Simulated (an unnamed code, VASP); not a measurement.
# CsAu in two plane-wave programs

One calculation is typed for both programs; each brings its own data sets and cutoff. How far apart do they land? The cell comes out of the VASP series on this material, whose earlier steps may have relaxed, scaled or displaced it; both programs get it as it stands.

Calculated with the unnamed code; plane waves, with VASP 6.6.1 beside it; relaxation of cell and atoms at r2SCAN with rVV10.

## Step 1: Set-up

It takes space group Pm-3m (No. 221, cubic). The conventional cell has a = 4.205 Å, b = 4.205 Å, c = 4.205 Å, α = 90.00°, β = 90.00°, γ = 90.00°. Au has 8 Cs at 3.64 Å nearest. Nearest to Cs lie 8 Au at 3.64 Å. Farther neighbours are not listed.

## Step 2: VASP: relaxation of cell and atoms, r2SCAN with rVV10

The relaxed volume is the usual yardstick between codes: its relative difference is about their pressure difference at one cell divided by the bulk modulus.

Lines of VASP's logs that name or quote its potential files are left out.

INCAR

```
SYSTEM = CsAu
PREC = Accurate
ENCUT = 450
EDIFF = 1E-06
NELM = 100
ISMEAR = 1
SIGMA = 0.15
LREAL = .FALSE.
ALGO = Normal
METAGGA = R2SCAN
LUSE_VDW = .TRUE.
IVDW_NL = 2
BPARAM = 11.95
CPARAM = 0.0093
LASPH = .TRUE.
NBANDS = 16
LORBIT = 11
LWAVE = .FALSE.
LCHARG = .FALSE.
KPAR = 4
IBRION = 2
NSW = 50
ISIF = 3
EDIFFG = -0.006
```

POSCAR

```
CsAu
1.0
    4.2052538032      0.0000000000      0.0000000000
    0.0000000000      4.2052538032      0.0000000000
    0.0000000000      0.0000000000      4.2052538032
Au Cs
1 1
Direct
    0.0000000000      0.0000000000      0.0000000000
    0.5000000000      0.5000000000      0.5000000000
```

KPOINTS

```
Automatic mesh
0
Gamma
10 10 10
0 0 0
```

PAW data sets: Au and Cs_sv (PBE family, release 64).

Started as:

```console
mpirun -np 4 vasp_std
```

Numbers of over 12 decimals in the logs are rounded to 6 here.

Log:

```text
[banner, memory and clock lines left out]
running    4 mpi-ranks, on    1 nodes
 distrk:  each k-point on    1 cores,    4 groups
 distr:  one band on    1 cores,    1 groups

 POSCAR found type information on POSCAR AuCs
 POSCAR found :  2 types and       2 ions
|                                                                             |
|               ----> ADVICE to this user running VASP <----                  |
|                                                                             |
|     You have switched on vdW-DFT.                                           |
|     This routine was written and supplied by Jiri Klimes. We recommend      |
|     that you carefully read and cite the following publications:            |
|       J. Klimes, D.R. Bowler, A. Michelides                                 |
|          J. Phys.: Cond Matt. 22 022201 (2010)                              |
|       J. Klimes, D.R. Bowler, A. Michelides                                 |
|          Phys. Rev. B. 83, 195131 (2011)                                    |
|     and references therein.                                                 |
|                                                                             |

|                                                                             |
|               ----> ADVICE to this user running VASP <----                  |
|                                                                             |
|     You enforced a specific xc type in the INCAR file but a different       |
|     [... a line on the potential file left out ...]
|     I HOPE YOU KNOW WHAT YOU ARE DOING!                                     |
|                                                                             |

 LDA part: xc-table for (None), standard interpolation
 POSCAR, INCAR and KPOINTS ok, starting setup
 FFT: planning ... GRIDC
 FFT: planning ... GRID_SOFT
 FFT: planning ... GRID
 WAVECAR not read
 entering main loop
       N       E                     dE             d eps       ncg     rms          rms(c)
Total rVV10 correction in eV:      0.6895574    26.3583802
Total rVV10 correction in eV:      0.6895574    26.3583802
Total rVV10 correction in eV:      0.6895574    26.3583802
Total rVV10 correction in eV:      0.6895574    26.3583802
DAV:   1     0.298450956850E+02    0.29845E+02   -0.82942E+03  1824   0.967E+02
DAV:   2    -0.770623071544E+02   -0.10691E+03   -0.10124E+03  2344   0.199E+02
DAV:   3    -0.817529892000E+02   -0.46907E+01   -0.46817E+01  2248   0.439E+01
DAV:   4    -0.817841928646E+02   -0.31204E-01   -0.31202E-01  2248   0.390E+00
DAV:   5    -0.817844932223E+02   -0.30036E-03   -0.30035E-03  2280   0.379E-01    0.329E+00
Total rVV10 correction in eV:      0.6834669    26.3583806
Total rVV10 correction in eV:      0.6834669    26.3583806
Total rVV10 correction in eV:      0.6834669    26.3583806
Total rVV10 correction in eV:      0.6834669    26.3583806
DAV:   6    -0.757156735053E+02    0.60688E+01   -0.32684E+00  1880   0.136E+01    0.250E+00
Total rVV10 correction in eV:      0.6884406    26.3583807
Total rVV10 correction in eV:      0.6884406    26.3583807
Total rVV10 correction in eV:      0.6884406    26.3583807
Total rVV10 correction in eV:      0.6884406    26.3583807
DAV:   7    -0.756506671344E+02    0.65006E-01   -0.14543E-01  2256   0.265E+00    0.107E+00
Total rVV10 correction in eV:      0.6979972    26.3583807
Total rVV10 correction in eV:      0.6979972    26.3583807
Total rVV10 correction in eV:      0.6979972    26.3583807
Total rVV10 correction in eV:      0.6979972    26.3583807
DAV:   8    -0.756379311305E+02    0.12736E-01   -0.24178E-01  2176   0.306E+00    0.798E-01
Total rVV10 correction in eV:      0.6981243    26.3583807
Total rVV10 correction in eV:      0.6981243    26.3583807
Total rVV10 correction in eV:      0.6981243    26.3583807
Total rVV10 correction in eV:      0.6981243    26.3583807
DAV:   9    -0.756322132437E+02    0.57179E-02   -0.30460E-02  1856   0.127E+00    0.197E-01
Total rVV10 correction in eV:      0.6978793    26.3583807
Total rVV10 correction in eV:      0.6978793    26.3583807
Total rVV10 correction in eV:      0.6978793    26.3583807
Total rVV10 correction in eV:      0.6978793    26.3583807
DAV:  10    -0.756333268454E+02   -0.11136E-02   -0.17302E-02  2056   0.903E-01    0.319E-01
Total rVV10 correction in eV:      0.6987421    26.3583807
Total rVV10 correction in eV:      0.6987421    26.3583807
Total rVV10 correction in eV:      0.6987421    26.3583807
Total rVV10 correction in eV:      0.6987421    26.3583807
DAV:  11    -0.756321816109E+02    0.11452E-02   -0.55148E-03  1904   0.489E-01    0.175E-02
Total rVV10 correction in eV:      0.6987055    26.3583807
Total rVV10 correction in eV:      0.6987055    26.3583807
Total rVV10 correction in eV:      0.6987055    26.3583807
Total rVV10 correction in eV:      0.6987055    26.3583807
DAV:  12    -0.756321975177E+02   -0.15907E-04   -0.10693E-04  2088   0.598E-02    0.601E-03
Total rVV10 correction in eV:      0.6987020    26.3583807
Total rVV10 correction in eV:      0.6987020    26.3583807
Total rVV10 correction in eV:      0.6987020    26.3583807
Total rVV10 correction in eV:      0.6987020    26.3583807
DAV:  13    -0.756321971572E+02    0.36050E-06   -0.90694E-07  1880   0.686E-03
Total rVV10 correction in eV:      0.6987371    26.3583807
Total rVV10 correction in eV:      0.6987371    26.3583807
Total rVV10 correction in eV:      0.6987371    26.3583807
Total rVV10 correction in eV:      0.6987371    26.3583807
Total rVV10 correction in eV:      0.6987148    26.3583807
Total rVV10 correction in eV:      0.6987148    26.3583807
Total rVV10 correction in eV:      0.6987148    26.3583807
Total rVV10 correction in eV:      0.6987148    26.3583807
   1 F= -.75632197E+02 E0= -.75632200E+02  d E =-.756322E+02
 curvature:   0.00 expect dE= 0.000E+00 dE for cont linesearch  0.000E+00
 trial: gam= 0.00000 g(F)=  0.000E+00 g(S)=  0.424E-04 ort = 0.000E+00 (trialstep = 0.100E+01)
 search vector abs. value=  0.424E-04
 bond charge predicted
       N       E                     dE             d eps       ncg     rms          rms(c)
Total rVV10 correction in eV:      0.6986563    26.3583807
Total rVV10 correction in eV:      0.6986563    26.3583807
Total rVV10 correction in eV:      0.6986563    26.3583807
Total rVV10 correction in eV:      0.6986563    26.3583807
DAV:   1    -0.756327695393E+02   -0.57202E-03   -0.10719E-02  1800   0.782E-01    0.159E-01
Total rVV10 correction in eV:      0.6991813    26.3583807
Total rVV10 correction in eV:      0.6991813    26.3583807
Total rVV10 correction in eV:      0.6991813    26.3583807
Total rVV10 correction in eV:      0.6991813    26.3583807
DAV:   2    -0.756322356323E+02    0.53391E-03   -0.18914E-03  1824   0.298E-01    0.445E-02
Total rVV10 correction in eV:      0.6992815    26.3583807
Total rVV10 correction in eV:      0.6992815    26.3583807
Total rVV10 correction in eV:      0.6992815    26.3583807
Total rVV10 correction in eV:      0.6992815    26.3583807
DAV:   3    -0.756322125436E+02    0.23089E-04   -0.66045E-05  1920   0.521E-02    0.315E-02
Total rVV10 correction in eV:      0.6993620    26.3583807
Total rVV10 correction in eV:      0.6993620    26.3583807
Total rVV10 correction in eV:      0.6993620    26.3583807
Total rVV10 correction in eV:      0.6993620    26.3583807
DAV:   4    -0.756322010319E+02    0.11512E-04   -0.32689E-05  1976   0.286E-02    0.435E-03
Total rVV10 correction in eV:      0.6993832    26.3583807
Total rVV10 correction in eV:      0.6993832    26.3583807
Total rVV10 correction in eV:      0.6993832    26.3583807
Total rVV10 correction in eV:      0.6993832    26.3583807
DAV:   5    -0.756321993122E+02    0.17197E-05   -0.31674E-06  1888   0.132E-02    0.464E-03
Total rVV10 correction in eV:      0.6993844    26.3583807
Total rVV10 correction in eV:      0.6993844    26.3583807
Total rVV10 correction in eV:      0.6993844    26.3583807
Total rVV10 correction in eV:      0.6993844    26.3583807
DAV:   6    -0.756321986756E+02    0.63658E-06   -0.35510E-07  1000   0.422E-03
Total rVV10 correction in eV:      0.6993849    26.3583807
Total rVV10 correction in eV:      0.6993849    26.3583807
Total rVV10 correction in eV:      0.6993849    26.3583807
Total rVV10 correction in eV:      0.6993849    26.3583807
Total rVV10 correction in eV:      0.6993862    26.3583807
Total rVV10 correction in eV:      0.6993862    26.3583807
Total rVV10 correction in eV:      0.6993862    26.3583807
Total rVV10 correction in eV:      0.6993862    26.3583807
   2 F= -.75632199E+02 E0= -.75632202E+02  d E =-.151845E-05
 trial-energy change:   -0.000002  1 .order   -0.000015   -0.000042    0.000012
 step:   0.4152(harm=  0.7741)  dis= 0.00000  next Energy=   -75.632205 (dE=-0.784E-05)
 reached required accuracy - stopping structural energy minimisation
```

From OUTCAR (step 2):

```text
ion  position               nearest neighbor table
   1  0.000  0.000  0.000-
   2  0.500  0.500  0.500-

  LATTYP: Found a simple cubic cell.
 ALAT       =     4.2052538032

 Subroutine GETGRP returns: Found 48 space group operations
 (whereof 48 operations were pure point group operations)

The static configuration has the point symmetry O_h .

 Found     56 irreducible k-points:

   k-points           NKPTS =     56   k-points in BZ     NKDIM =     56   number of bands    NBANDS=     16

   dimension x,y,z NGX =    30 NGY =   30 NGZ =   30
   dimension x,y,z NGXF=    60 NGYF=   60 NGZF=   60

   ENCUT  =  450.0 eV  33.07 Ry    5.75 a.u.   7.27  7.27  7.27*2*pi/ulx,y,z

   NELECT =      20.0000    total number of electrons

 k-points in reciprocal lattice and weights: Automatic mesh
   0.00000000  0.00000000  0.00000000       0.001
   0.10000000  0.00000000  0.00000000       0.006
   0.20000000  0.00000000  0.00000000       0.006
   0.30000000  0.00000000  0.00000000       0.006
   0.40000000  0.00000000  0.00000000       0.006
   0.50000000  0.00000000  0.00000000       0.003
   0.10000000  0.10000000  0.00000000       0.012
   0.20000000  0.10000000  0.00000000       0.024
   0.30000000  0.10000000  0.00000000       0.024
[...]
0.50000000  0.50000000  0.40000000       0.006
   0.50000000  0.50000000  0.50000000       0.001

 average (electrostatic) potential at core
       1 -74.9281       2 -54.4287

 E-fermi :   2.2084

 k-point     1 :       0.0000    0.0000    0.0000
  band No.  band energies     occupation
    ...
      6      -0.6562      2.00000
      7      -0.6562      2.00000
      8      -0.2024      2.00000
      9      -0.2024      2.00000
     10      -0.2024      2.00000
     11       6.3635      0.00000
     12       6.3635      0.00000
     13       9.1502      0.00000
     14       9.1502      0.00000
     15       9.1502      0.00000
    ...

 k-point     2 :       0.1000    0.0000    0.0000
  band No.  band energies     occupation
    ...
      6      -0.6461      2.00000
      7      -0.6093      2.00000
      8      -0.2001      2.00000
      9      -0.2001      2.00000
     10      -0.1989      2.00000
     11       6.3372      0.00000
     12       6.3586      0.00000
     13       8.7168      0.00000
     14       8.7381      0.00000
     15       8.7381      0.00000
    ...

 k-point     3 :       0.2000    0.0000    0.0000
  band No.  band energies     occupation
    ...
      6      -0.5272      2.00000
      7      -0.4543      2.00000
      8      -0.1932      2.00000
      9      -0.1932      2.00000
     10      -0.1897      2.00000
     11       5.8567      0.00000
     12       6.3450      0.00000
     13       8.0321      0.00000
     14       8.0321      0.00000
     15       8.5815      0.00000
    ...

  Total       -0.0070662     -0.0070662     -0.0070662      0.0000000      0.0000000      0.0000000
  in kB       -0.1519714     -0.1519714     -0.1519714      0.0000000      0.0000000      0.0000000
  external PRESSURE =      -0.1519714 kB  Pullay stress =       0.0000000 kB

  energy-cutoff  :      450.00
  volume of cell :       74.50
      direct lattice vectors                 reciprocal lattice vectors
     4.207709736  0.000000000 -0.000000000     0.237658979 -0.000000000  0.000000000
     0.000000000  4.207709736  0.000000000    -0.000000000  0.237658979 -0.000000000
     0.000000000  0.000000000  4.207709736     0.000000000 -0.000000000  0.237658979

 POSITION                                       TOTAL-FORCE (eV/Angst)
 -----------------------------------------------------------------------------------
      0.00000      0.00000      0.00000         0.000000     -0.000000      0.000000
      2.10385      2.10385      2.10385        -0.000000      0.000000      0.000000
 -----------------------------------------------------------------------------------
    total drift:                               -0.000000     -0.000000     -0.000000

  FREE ENERGIE OF THE ION-ELECTRON SYSTEM (eV)
  ---------------------------------------------------
  free  energy   TOTEN  =       -75.6321986756 eV

  energy  without entropy=      -75.6322075219  energy(sigma->0) =      -75.63220162

 reached required accuracy - stopping structural energy minimisation

 total charge
# of ion       s       p       d       tot
------------------------------------------
    1        0.849   0.019   8.821   9.688
    2        1.861   4.681   0.050   6.592
--------------------------------------------------
tot          2.710   4.700   8.871  16.281

[... 3 further parts left out ...]
```

Methfessel-Paxton smearing is not meant for a cell with a gap. The run keeps the 48 symmetry operations of its start, so it cannot find a distortion of lower symmetry.

[end of part 1 of 2]

[Lines on the potential files, build, host, timing and source positions are cut from VASP's logs without a mark.]

[Logs are printed without paths, hosts, clocks, repeated set-up lines and the standing remarks that a program may print on its own settings, such as how far it seeks lower states.]

[Hosts, paths, dates, database ids (printed as entryN), source tags and the programs' standing remarks are cut or masked in the printed files.]
